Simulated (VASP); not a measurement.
# Fe2B (I4/mcm) in VASP: further runs, part 2 of 2

VASP 6.6.1. Earlier steps stand in the parts before.

## 3. Single point, PBEsol, collinear spin, antiferromagnetic start

This run uses another cell than the first one, of 9.19 Å³/atom.

The input, INCAR:

```
SYSTEM = Fe2B
PREC = Accurate
ENCUT = 600
EDIFF = 1E-6
ISMEAR = 0
SIGMA = 0.1
LREAL = .False.
LASPH = .True.
NELM = 200
ALGO = Normal
ISIF = 2
LWAVE = .False.
LCHARG = .False.
ISPIN = 2
MAGMOM = 2.5 -2.5 2.5 -2.5 0 0
LORBIT = 11
LMAXMIX = 4
GGA = PS
NBANDS = 32
GGA_COMPAT = .False.
```

The input, KPOINTS:

```
Automatic mesh
0
Gamma
  6 6 6
  0 0 0
```

The input, POSCAR:

```
Fe2B
1.0
   -2.5495000000      2.5495000000      2.1200000000
    2.5495000000     -2.5495000000      2.1200000000
    2.5495000000      2.5495000000     -2.1200000000
Fe B
4 2
Direct
    0.1670000000      0.6670000000      0.8340000000
    0.3330000000      0.1670000000      0.5000000000
    0.8330000000      0.3330000000      0.1660000000
    0.6670000000      0.8330000000      0.5000000000
    0.7500000000      0.7500000000      0.0000000000
    0.2500000000      0.2500000000      0.0000000000
```

Potentials or basis: VASP PAW PBE potentials, release 64 (Fe, B).

Command:

```
> cat potpaw_PBE.64/Fe/POTCAR potpaw_PBE.64/B/POTCAR > POTCAR
> mpirun -np 1 vasp_std > vasp.out
```

OUTCAR:

```text
SYSTEM = Fe2B
   PREC = Accurate
   ENCUT = 600
   EDIFF = 1E-6
   ISMEAR = 0
   LREAL = .False.
   LASPH = .True.
   NELM = 200
   ISIF = 2
   ISPIN = 2
   LORBIT = 11
   GGA = PS

 ion  position               nearest neighbor table
   1  0.167  0.667  0.834-   5 2.18   6 2.18   5 2.18   6 2.18   3 2.41   3 2.43   3 2.43   2 2.69
                             4 2.69   2 2.69   4 2.69   4 2.72   2 2.72   2 2.72   4 2.72
   2  0.333  0.167  0.500-   5 2.18   6 2.18   6 2.18   5 2.18   4 2.41   4 2.43   4 2.43   1 2.69
                             3 2.69   1 2.69   3 2.69   3 2.72   1 2.72   1 2.72   3 2.72
   3  0.833  0.333  0.166-   5 2.18   6 2.18   5 2.18   6 2.18   1 2.41   1 2.43   1 2.43   4 2.69
                             2 2.69   2 2.69   4 2.69   2 2.72   4 2.72   2 2.72   4 2.72
   4  0.667  0.833  0.500-   6 2.18   5 2.18   5 2.18   6 2.18   2 2.41   2 2.43   2 2.43   3 2.69
                             1 2.69   3 2.69   1 2.69   1 2.72   3 2.72   1 2.72   3 2.72
   5  0.750  0.750  0.000-   6 2.12   6 2.12   1 2.18   3 2.18   4 2.18   2 2.18   4 2.18   2 2.18
                             1 2.18   3 2.18
   6  0.250  0.250  0.000-   5 2.12   5 2.12   1 2.18   2 2.18   3 2.18   3 2.18   2 2.18   1 2.18
                             4 2.18   4 2.18

  LATTYP: Found a body centered tetragonal cell.
 ALAT       =     5.0990000000
 C/A-ratio  =     0.8315355952

  Lattice vectors:

 A1 = (  -2.5495000000,   2.5495000000,   2.1200000000)
 A2 = (   2.5495000000,  -2.5495000000,   2.1200000000)
 A3 = (   2.5495000000,   2.5495000000,  -2.1200000000)

Analysis of symmetry for initial positions (statically):
=====================================================================
 Subroutine PRICEL returns:
 Original cell was already a primitive cell.

 Routine SETGRP: Setting up the symmetry group for a
 body centered tetragonal supercell.

 Subroutine GETGRP returns: Found 16 space group operations
 (whereof  8 operations were pure point group operations)
 out of a pool of 16 trial point group operations.

The static configuration has the point symmetry C_4h.
 The point group associated with its full space group is D_4h.

Analysis of symmetry for dynamics (positions and initial velocities):
=====================================================================
 Subroutine PRICEL returns:
 Original cell was already a primitive cell.

 Routine SETGRP: Setting up the symmetry group for a
 body centered tetragonal supercell.

 Subroutine GETGRP returns: Found 16 space group operations
 (whereof  8 operations were pure point group operations)
 out of a pool of 16 trial point group operations.

The dynamic configuration has the point symmetry C_4h.
 The point group associated with its full space group is D_4h.

Analysis of structural, dynamic, and magnetic symmetry:
=====================================================================
 Subroutine PRICEL returns:
 Original cell was already a primitive cell.

 Routine SETGRP: Setting up the symmetry group for a
 body centered tetragonal supercell.

 Subroutine GETGRP returns: Found 16 space group operations
 (whereof  8 operations were pure point group operations)
 out of a pool of 16 trial point group operations.

The overall configuration has the point symmetry C_4h.
 The point group associated with its full space group is D_4h.

 Subroutine INISYM returns: Found 16 space group operations
 (whereof  8 operations are pure point group operations),
 and found     1 'primitive' translations

----------------------------------------------------------------------------------------

[... 114 lines left out ...]
   EFERMI =   0.00;   METHOD = LEGACY
   ISMEAR =     0;   SIGMA  =   0.10  broadening in eV -4-tet -1-fermi 0-gaus
   EFERMI_NEDOS =   21; number of points for ismear=-14 and -15
   IALGO  =     38    algorithm
   IMIX   =      4    mixing-type and parameters
     AMIX     =   0.40;   BMIX     =  1.00
     AMIX_MAG =   1.60;   BMIX_MAG =  1.00
  volume/ion in A,a.u.               =       9.19        61.99
  Fermi-wavevector in a.u.,A,eV,Ry     =   1.446219  2.732958 28.457258  2.091549
  Thomas-Fermi vector in A             =   2.564312
   LORBIT       =     11    0 simple, 1 ext, 2 COOP (PROOUT), +10 PAW based schemes
   GGA     = PS    functional components
   LHFCALC =     F    Hartree Fock is set to
   AEXX    =    0.0000 exact exchange contribution
   IVDW    =     0    specifies the selected vdW correction
   LEPSILON=     F    determine dielectric tensor
   LRPA    =     F    only Hartree local field effects (RPA)
 spin polarized calculation
 Gauss-broadening in eV      SIGMA  =   0.10
  energy-cutoff  :      600.00
  volume of cell :       55.12
 maximum number of plane-waves:      1865
 NGX is ok and might be reduce to    36
   NGX = 17   NGY = 17   NGZ = 17

 number of electron      38.0000019 magnetization      -0.0000000

 number of electron      38.0000019 magnetization       0.0000000

 Free energy of the ion-electron system (eV)
  ---------------------------------------------------
  ext. energy  EPLUGINS =         0.00000000
  ---------------------------------------------------
  free energy    TOTEN  =       -51.23705367 eV

  energy without entropy =      -51.20149216  energy(sigma->0) =      -51.21927292

 E-fermi :   6.8888     XC(G=0): -13.4495

 val. band max:        6.8868324719   @ k =  -0.1667   0.1667   0.0000
 cond. band min:       6.8898447014   @ k =  -0.1667   0.1667   0.0000
 fundamental gap:      0.0030122294
 Fermi energy:         6.8888125267

 spin component 1

 k-point     1 :       0.0000    0.0000    0.0000
  band No.  band energies     occupation
      1      -5.1905      1.00000
      2       0.6451      1.00000
      3       2.0319      1.00000
      4       2.2853      1.00000
      5       2.5466      1.00000
      6       2.5964      1.00000
[... 805 lines left out ...]
     30      13.9296      0.00000
     31      15.9232      0.00000

 [... further k-points ...]

 spin component 2

 k-point     1 :       0.0000    0.0000    0.0000
  band No.  band energies     occupation
      1      -5.1905      1.00000
      2       0.6451      1.00000
      3       2.0319      1.00000
      4       2.2853      1.00000
      5       2.5466      1.00000
      6       2.5964      1.00000
[... 805 lines left out ...]
     30      13.9296      0.00000
     31      15.9232      0.00000

 [... further k-points ...]

 [bands above 31 left out]

------------------------ aborting loop because EDIFF is reached ----------------------------------------

  FORCE on cell =-STRESS in cart. coord.  units (eV):
  Direction    XX          YY          ZZ          XY          YZ          ZX
  --------------------------------------------------------------------------------------
  -------------------------------------------------------------------------------------
  Total       -5.4872075     -5.4872075     -6.0461495      0.0000000     -0.0000000      0.0000000
  in kB     -159.4983097   -159.4983097   -175.7452423      0.0000000     -0.0000000      0.0000000
  external PRESSURE =    -164.9139539 kB  Pullay stress =       0.0000000 kB

 VOLUME and BASIS-vectors are now :
 -----------------------------------------------------------------------------
  energy-cutoff  :      600.00
  volume of cell :       55.12
      direct lattice vectors                 reciprocal lattice vectors
    -2.549500000  2.549500000  2.120000000     0.000000000  0.196116886  0.235849057
     2.549500000 -2.549500000  2.120000000     0.196116886  0.000000000  0.235849057
     2.549500000  2.549500000 -2.120000000     0.196116886  0.196116886  0.000000000

 POSITION                                       TOTAL-FORCE (eV/Angst)
 -----------------------------------------------------------------------------------
      3.40103      0.85153      0.00000         0.051521      0.051521      0.000000
      0.85153      1.69797      0.00000         0.051521     -0.051521     -0.000000
     -0.85153      1.69797      2.12000        -0.051521     -0.051521     -0.000000
      1.69797      0.85153      2.12000        -0.051521      0.051521      0.000000
      0.00000      0.00000      3.18000        -0.000000      0.000000     -0.000000
      0.00000      0.00000      1.06000        -0.000000      0.000000     -0.000000
 -----------------------------------------------------------------------------------
    total drift:                                0.000000     -0.000000      0.000000

  FREE ENERGIE OF THE ION-ELECTRON SYSTEM (eV)
  ---------------------------------------------------
  free  energy   TOTEN  =       -51.2370536666 eV

  energy  without entropy=      -51.2014921649  energy(sigma->0) =      -51.21927292

 total charge

# of ion       s       p       d       tot
------------------------------------------
    1        0.468   0.642   6.338   7.447
    2        0.468   0.642   6.338   7.447
    3        0.468   0.642   6.338   7.447
    4        0.468   0.642   6.338   7.447
    5        0.674   1.120   0.000   1.794
    6        0.674   1.120   0.000   1.794
--------------------------------------------------
tot          3.220   4.806  25.351  33.377

 magnetization (x)

# of ion       s       p       d       tot
------------------------------------------
    1        0.006   0.017   1.556   1.579
    2       -0.006  -0.017  -1.556  -1.579
    3        0.006   0.017   1.556   1.579
    4       -0.006  -0.017  -1.556  -1.579
    5        0.000   0.000   0.000   0.000
    6        0.000   0.000   0.000   0.000
--------------------------------------------------
tot          0.000   0.000   0.000   0.000
```

Wall time 3.8 min (1 thread of Oxide Virtual Turin-like, shared host); peak memory 0.26 GiB.

What came out:

```
Free energy                                           : -51.2371 eV
Pressure                                              : -16.5 GPa
Largest force                                         : 0.073 eV/Å
Band gap on the k mesh                                : zero (filled and empty bands overlap)
Net moment                                            : 0.00 μB per cell
Site moments                                          : Fe +1.58, -1.58 (each value once); B +0.00 μB
Valence electrons inside the program's atomic spheres : Fe 7.45; B 1.79
```

Forces in eV/Å, atoms in the order of the input:
```
Fe   0.052  0.052  0.000
Fe   0.052 -0.052  0.000
Fe  -0.052 -0.052  0.000
Fe  -0.052  0.052  0.000
B    0.000  0.000  0.000
B    0.000  0.000  0.000
```

Caveat: the cell stands under tension; the antiferromagnetic order is the one typed at the start, and another may lie lower; the PAW data sets were made with another functional, which shifts forces and pressure a little.
